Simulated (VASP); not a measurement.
# ScCu (Pm-3m) in VASP: notebook

The runs below take ScCu through single point, relaxation of cell and atoms, with PBEsol.

All numbers are computed with VASP 6.6.1; they aren't measurements. Logs are shortened: lines on timing, memory, paths and dates and some standing lists are left out, and cuts for length are marked.

## 1. The cell of the first run

Symmetry: Pm-3m, No. 221, cubic system. The conventional cell has a = 3.189 Å, b = 3.189 Å, c = 3.189 Å, α = 90.00°, β = 90.00°, γ = 90.00°. Sc (site symmetry m-3m) has 8 Cu at 2.76 Å as nearest neighbours. Cu (site symmetry m-3m) is surrounded by 8 Sc at 2.76 Å.

## 2. Single point, PBEsol (cell relaxed at 2 GPa)

Input file INCAR:

```
PREC = Accurate
ENCUT = 520
EDIFF = 1E-6
ISMEAR = -1
SIGMA = 0.1
LREAL = False
LASPH = True
NELM = 100
ALGO = Normal
ISIF = 2
LWAVE = False
LCHARG = False
GGA = PS
NBANDS = 18
```

Input file KPOINTS:

```
regular mesh
0
Gamma
  14 14 14
```

Input file POSCAR:

```
ScCu
1.0
    3.1894060197      0.0000000000      0.0000000000
    0.0000000000      3.1894060197      0.0000000000
    0.0000000000      0.0000000000      3.1894060197
Sc Cu
1 1
Direct
    0.5000000000      0.5000000000      0.5000000000
    0.0000000000      0.0000000000      0.0000000000
```

Potentials or basis: VASP PAW PBE potentials, release 64 (Sc_sv, Cu).

Started as:

```
cat potpaw_PBE.64/Sc_sv/POTCAR potpaw_PBE.64/Cu/POTCAR > POTCAR
mpirun -np 1 vasp_std > vasp.out
```

OUTCAR:

```text
PREC = Accurate
   ENCUT = 520
   EDIFF = 1E-6
   ISMEAR = -1
   LREAL = False
   LASPH = True
   NELM = 100
   ISIF = 2
   GGA = PS

 ion  position               nearest neighbor table
   1  0.500  0.500  0.500-   2 2.76   2 2.76   2 2.76   2 2.76   2 2.76   2 2.76   2 2.76   2 2.76

   2  0.000  0.000  0.000-   1 2.76   1 2.76   1 2.76   1 2.76   1 2.76   1 2.76   1 2.76   1 2.76

  LATTYP: Found a simple cubic cell.
 ALAT       =     3.1894060197

  Lattice vectors:

 A1 = (   3.1894060197,   0.0000000000,   0.0000000000)
 A2 = (   0.0000000000,   3.1894060197,   0.0000000000)
 A3 = (   0.0000000000,   0.0000000000,   3.1894060197)

Analysis of symmetry for initial positions (statically):
=====================================================================
 Subroutine PRICEL returns:
 Original cell was already a primitive cell.

 Routine SETGRP: Setting up the symmetry group for a
 simple cubic supercell.

 Subroutine GETGRP returns: Found 48 space group operations
[... 9 lines left out ...]

 Routine SETGRP: Setting up the symmetry group for a
 simple cubic supercell.

 Subroutine GETGRP returns: Found 48 space group operations
[... 11 lines left out ...]
                                     Primitive cell

  volume of cell :      32.4436

  direct lattice vectors                    reciprocal lattice vectors
     3.189406020  0.000000000  0.000000000     0.313538005  0.000000000  0.000000000
     0.000000000  3.189406020  0.000000000     0.000000000  0.313538005  0.000000000
     0.000000000  0.000000000  3.189406020     0.000000000  0.000000000  0.313538005

  length of vectors
     3.189406020  3.189406020  3.189406020     0.313538005  0.313538005  0.313538005

  position of ions in fractional coordinates (direct lattice)
[... 8 lines left out ...]
----------------------------------------------------------------------------------------

 KPOINTS: regular mesh

Automatic generation of k-mesh.
 Grid dimensions read from file:
 generate k-points for:   14   14   14

 Generating k-lattice:

  Cartesian coordinates                     Fractional coordinates (reciprocal lattice)
     0.022395572  0.000000000  0.000000000     0.071428571  0.000000000  0.000000000
     0.000000000  0.022395572  0.000000000     0.000000000  0.071428571  0.000000000
     0.000000000  0.000000000  0.022395572     0.000000000  0.000000000  0.071428571

  Length of vectors
     0.022395572  0.022395572  0.022395572

  Shift w.r.t. Gamma in fractional coordinates (k-lattice)
     0.000000000  0.000000000  0.000000000

 Subroutine IBZKPT returns following result:
 ===========================================

 Found    120 irreducible k-points:

 Following reciprocal coordinates:
            Coordinates               Weight
  0.000000  0.000000  0.000000      1.000000
  0.071429  0.000000  0.000000      6.000000
  0.142857  0.000000  0.000000      6.000000
  0.214286  0.000000  0.000000      6.000000
  0.285714  0.000000  0.000000      6.000000
  0.357143  0.000000  0.000000      6.000000
[... 16 lines left out ...]
  0.285714  0.214286  0.000000     24.000000
  0.357143  0.214286  0.000000     24.000000
 [... further k-points ...]
   k-points           NKPTS =    120   k-points in BZ     NKDIM =    120   number of bands    NBANDS=     18
   number of dos      NEDOS =    301   number of ions     NIONS =      2
   total plane-waves  NPLWV =  13824
   dimension x,y,z NGX =    24 NGY =   24 NGZ =   24
   dimension x,y,z NGXF=    48 NGYF=   48 NGZF=   48
   ions per type =               1   1
   NGX,Y,Z   is equivalent  to a cutoff of  12.51, 12.51, 12.51 a.u.
   NGXF,Y,Z  is equivalent  to a cutoff of  25.02, 25.02, 25.02 a.u.
 SYSTEM =  unknown system
   PREC   = accura    normal or accurate (medium, high low for compatibility)
   ISTART =      0    job   : 0-new  1-cont  2-samecut
   ICHARG =      2    charge: 1-file 2-atom 10-const
   ISPIN  =      1    spin polarized calculation?
   LNONCOLLINEAR =      F non collinear calculations
   LSORBIT =      F    spin-orbit coupling
   LASPH  =      T    aspherical Exc in radial PAW
   ENCUT  =  520.0 eV  38.22 Ry    6.18 a.u.   5.93  5.93  5.93*2*pi/ulx,y,z
   NELM   =    100;   NELMIN=  2; NELMDL= -5     # of ELM steps
   EDIFF  = 0.1E-05   stopping-criterion for ELM
   LREAL  =      F    real-space projection
   EDIFFG = 0.1E-04   stopping-criterion for IOM
   NSW    =      0    number of steps for IOM
   IBRION =     -1    ionic relax: 0-MD 1-quasi-New 2-CG
   NFREE  =      0    steps in history (QN), initial steepest desc. (CG)
   ISIF   =      2    stress and relaxation
   ISYM   =      2    0-nonsym 1-usesym 2-fastsym
   POTIM  = 0.5000    time-step for ionic-motion
   TEBEG  =    0.0;   TEEND  =   0.0 temperature during run
   PSTRESS=    0.0 pullay stress
   NELECT =      22.0000    total number of electrons
   NUPDOWN=      -1.0000    fix difference up-down
   EMIN   =  10.00;   EMAX   =-10.00  energy-range for DOS
   EFERMI =   0.00;   METHOD = LEGACY
   ISMEAR =    -1;   SIGMA  =   0.10  broadening in eV -4-tet -1-fermi 0-gaus
   EFERMI_NEDOS =   21; number of points for ismear=-14 and -15
   IALGO  =     38    algorithm
   IMIX   =      4    mixing-type and parameters
     AMIX     =   0.40;   BMIX     =  1.00
     AMIX_MAG =   1.60;   BMIX_MAG =  1.00
  volume/ion in A,a.u.               =      16.22       109.47
  Fermi-wavevector in a.u.,A,eV,Ry     =   1.438266  2.717929 28.145140  2.068609
  Thomas-Fermi vector in A             =   2.557252
   LORBIT       =      0    0 simple, 1 ext, 2 COOP (PROOUT), +10 PAW based schemes
   GGA     = PS    functional components
   LHFCALC =     F    Hartree Fock is set to
   AEXX    =    0.0000 exact exchange contribution
   IVDW    =     0    specifies the selected vdW correction
   LEPSILON=     F    determine dielectric tensor
   LRPA    =     F    only Hartree local field effects (RPA)
 non-spin polarized calculation
  energy-cutoff  :      520.00
  volume of cell :       32.44
 maximum number of plane-waves:       912
 NGX is ok and might be reduce to    24
   NGX = 11   NGY = 11   NGZ = 11

 number of electron      22.0000035 magnetization

 Free energy of the ion-electron system (eV)
  ---------------------------------------------------
  ext. energy  EPLUGINS =         0.00000000
  ---------------------------------------------------
  free energy    TOTEN  =       -11.45604613 eV

  energy without entropy =      -11.40840948  energy(sigma->0) =      -11.43222780

 E-fermi :   5.8812     XC(G=0): -11.5649

 val. band max:        5.8641855849   @ k =   0.2857   0.2143   0.0000
 cond. band min:       5.8844560549   @ k =   0.2857   0.2857   0.0714
 fundamental gap:      0.0202704700
 Fermi energy:         5.8811806316

 k-point     1 :       0.0000    0.0000    0.0000
  band No.  band energies     occupation
      1     -43.4083      2.00000
      2     -22.0062      2.00000
      3     -22.0062      2.00000
      4     -22.0062      2.00000
      5      -1.4435      2.00000
      6       1.8120      2.00000
[... 10 lines left out ...]
     17      13.0030      0.00000
     18      13.0030      0.00000

 k-point     2 :       0.0714    0.0000    0.0000
  band No.  band energies     occupation
      1     -43.4068      2.00000
      2     -22.0211      2.00000
      3     -22.0050      2.00000
      4     -22.0050      2.00000
      5      -1.3550      2.00000
      6       1.8325      2.00000
[... 10 lines left out ...]
     17      13.2452      0.00000
     18      13.2452      0.00000

 k-point     3 :       0.1429    0.0000    0.0000
  band No.  band energies     occupation
      1     -43.4028      2.00000
      2     -22.0629      2.00000
      3     -22.0016      2.00000
      4     -22.0016      2.00000
      5      -1.0940      2.00000
      6       1.8908      2.00000
[... 10 lines left out ...]
     17      13.8720      0.00000
     18      13.8720      0.00000

 k-point     4 :       0.2143    0.0000    0.0000
  band No.  band energies     occupation
      1     -43.3970      2.00000
      2     -22.1228      2.00000
      3     -21.9966      2.00000
      4     -21.9966      2.00000
      5      -0.6732      2.00000
      6       1.9779      2.00000
[... 10 lines left out ...]
     17      14.7300      0.00000
     18      14.7300      0.00000

 k-point     5 :       0.2857    0.0000    0.0000
  band No.  band energies     occupation
      1     -43.3905      2.00000
      2     -22.1885      2.00000
      3     -21.9912      2.00000
      4     -21.9912      2.00000
      5      -0.1166      2.00000
      6       2.0789      2.00000
[... 10 lines left out ...]
     17      15.7289      0.00000
     18      15.7289      0.00000

 k-point     6 :       0.3571    0.0000    0.0000
  band No.  band energies     occupation
      1     -43.3847      2.00000
      2     -22.2471      2.00000
      3     -21.9863      2.00000
      4     -21.9863      2.00000
      5       0.5305      2.00000
      6       2.1742      2.00000
[... 10 lines left out ...]
     17      16.8228      0.00000
     18      16.8228      0.00000

 k-point     7 :       0.4286    0.0000    0.0000
  band No.  band energies     occupation
      1     -43.3806      2.00000
      2     -22.2873      2.00000
      3     -21.9829      2.00000
      4     -21.9829      2.00000
      5       1.1524      2.00000
      6       2.2430      2.00000
[... 10 lines left out ...]
     17      17.5363      0.00000
     18      17.9740      0.00000

 k-point     8 :       0.5000    0.0000    0.0000
  band No.  band energies     occupation
      1     -43.3792      2.00000
      2     -22.3016      2.00000
      3     -21.9817      2.00000
      4     -21.9817      2.00000
      5       1.4458      2.00000
      6       2.2681      2.00000
[... 10 lines left out ...]
     17      17.4494      0.00000
     18      18.8713      0.00000
[... 229 lines left out ...]
     17      14.7991      0.00000
     18      17.1086      0.00000

 k-point    20 :       0.4286    0.1429    0.0000
  band No.  band energies     occupation
      1     -43.3755      2.00000
      2     -22.2788      2.00000
      3     -22.0355      2.00000
      4     -21.9778      2.00000
      5       1.2903      2.00000
      6       2.1942      2.00000
[... 10 lines left out ...]
     17      15.4898      0.00000
     18      17.6831      0.00000

 k-point    21 :       0.5000    0.1429    0.0000
  band No.  band energies     occupation
      1     -43.3740      2.00000
      2     -22.2929      2.00000
      3     -22.0341      2.00000
      4     -21.9766      2.00000
      5       1.5346      2.00000
      6       2.1836      2.00000
[... 10 lines left out ...]
     17      15.8399      0.00000
     18      17.4785      0.00000

 k-point    22 :       0.2143    0.2143    0.0000
  band No.  band energies     occupation
      1     -43.3860      2.00000
      2     -22.1157      2.00000
      3     -22.1040      2.00000
      4     -21.9867      2.00000
      5       0.0070      2.00000
      6       2.0672      2.00000
[... 10 lines left out ...]
     17      12.8375      0.00000
     18      15.8689      0.00000

 k-point    23 :       0.2857    0.2143    0.0000
  band No.  band energies     occupation
      1     -43.3796      2.00000
      2     -22.1741      2.00000
      3     -22.1020      2.00000
      4     -21.9811      2.00000
      5       0.4753      2.00000
      6       2.1025      2.00000
[... 10 lines left out ...]
     17      13.1972      0.00000
     18      16.5934      0.00000

 k-point    24 :       0.3571    0.2143    0.0000
  band No.  band energies     occupation
      1     -43.3739      2.00000
      2     -22.2307      2.00000
      3     -22.0955      2.00000
      4     -21.9760      2.00000
      5       0.9777      2.00000
      6       2.1126      2.00000
[... 10 lines left out ...]
     17      13.8086      0.00000
     18      17.3451      0.00000

 [... further k-points ...]

------------------------ aborting loop because EDIFF is reached ----------------------------------------

  FORCE on cell =-STRESS in cart. coord.  units (eV):
  Direction    XX          YY          ZZ          XY          YZ          ZX
  --------------------------------------------------------------------------------------
  -------------------------------------------------------------------------------------
  Total        0.4805561      0.4805561      0.4805561      0.0000000      0.0000000      0.0000000
  in kB       23.7315012     23.7315012     23.7315012      0.0000000      0.0000000      0.0000000
  external PRESSURE =      23.7315012 kB  Pullay stress =       0.0000000 kB

 VOLUME and BASIS-vectors are now :
 -----------------------------------------------------------------------------
  energy-cutoff  :      520.00
  volume of cell :       32.44
      direct lattice vectors                 reciprocal lattice vectors
     3.189406020  0.000000000  0.000000000     0.313538005  0.000000000  0.000000000
     0.000000000  3.189406020  0.000000000     0.000000000  0.313538005  0.000000000
     0.000000000  0.000000000  3.189406020     0.000000000  0.000000000  0.313538005

 POSITION                                       TOTAL-FORCE (eV/Angst)
 -----------------------------------------------------------------------------------
      1.59470      1.59470      1.59470         0.000000      0.000000      0.000000
      0.00000      0.00000      0.00000         0.000000      0.000000      0.000000
 -----------------------------------------------------------------------------------
    total drift:                                0.000000      0.000000     -0.000000

  FREE ENERGIE OF THE ION-ELECTRON SYSTEM (eV)
  ---------------------------------------------------
  free  energy   TOTEN  =       -11.4560461259 eV

  energy  without entropy=      -11.4084094756  energy(sigma->0) =      -11.43222780
```

Wall time 17 s (1 thread of Intel Xeon 6975P-C (Granite Rapids), shared host); peak memory 0.2 GiB.

What came out:

| Item | Value |
| --- | --- |
| Free energy | -11.4560 eV |
| Pressure | 2.4 GPa |
| Band gap on the k mesh | none (metal or under the smearing width) |

Caveat: the PAW data sets were made with another functional, which shifts forces and pressure a little.

[end of part 1 of 2]
